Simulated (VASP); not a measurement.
Here is a VASP 6.6.1 calculation.

The input INCAR:

```
SYSTEM = ScPt3
ALGO = Normal ; EDIFF = 1E-6
ENCUT = 520 ; GGA = CA
ISIF = 2 ; ISMEAR = 0
LASPH = .True. ; LCHARG = .True.
LELF = .True. ; LREAL = .False.
LVHAR = .True. ; LWAVE = .False.
NBANDS = 28 ; NELM = 100
PREC = Accurate ; SIGMA = 0.1
```

File KPOINTS:

```
k-points
0
Gamma
  10 10 10
  0 0 0
```

File POSCAR:

```
ScPt3
1.0
    3.9615126000      0.0000000000      0.0000000000
    0.0000000000      3.9615126000      0.0000000000
    0.0000000000      0.0000000000      3.9615126000
Sc Pt
1 3
Direct
    0.0000000000      0.0000000000      0.0000000000
    0.0000000000      0.5000000000      0.5000000000
    0.5000000000      0.0000000000      0.5000000000
    0.5000000000      0.5000000000      0.0000000000
```

Potentials or basis: VASP PAW LDA potentials, release 64 (Sc_sv, Pt).

The run is started by

```sh
$ cat potpaw_LDA.64/Sc_sv/POTCAR potpaw_LDA.64/Pt/POTCAR > POTCAR
$ mpirun -np 1 vasp_std > vasp.out
```

Q: Estimate the band gap on the k mesh.

A: None (metal or under the smearing width).

Q: What does it give for the pressure?

A: -6.0 GPa.

The run has no spin-orbit coupling, so splittings on Pt are missing.

The LDA single point behind this (4 atoms in its input) needed 47 s (wall time) on one MPI rank of Intel Xeon 6975P-C (Granite Rapids). The host was shared with other jobs, which can slow a run.
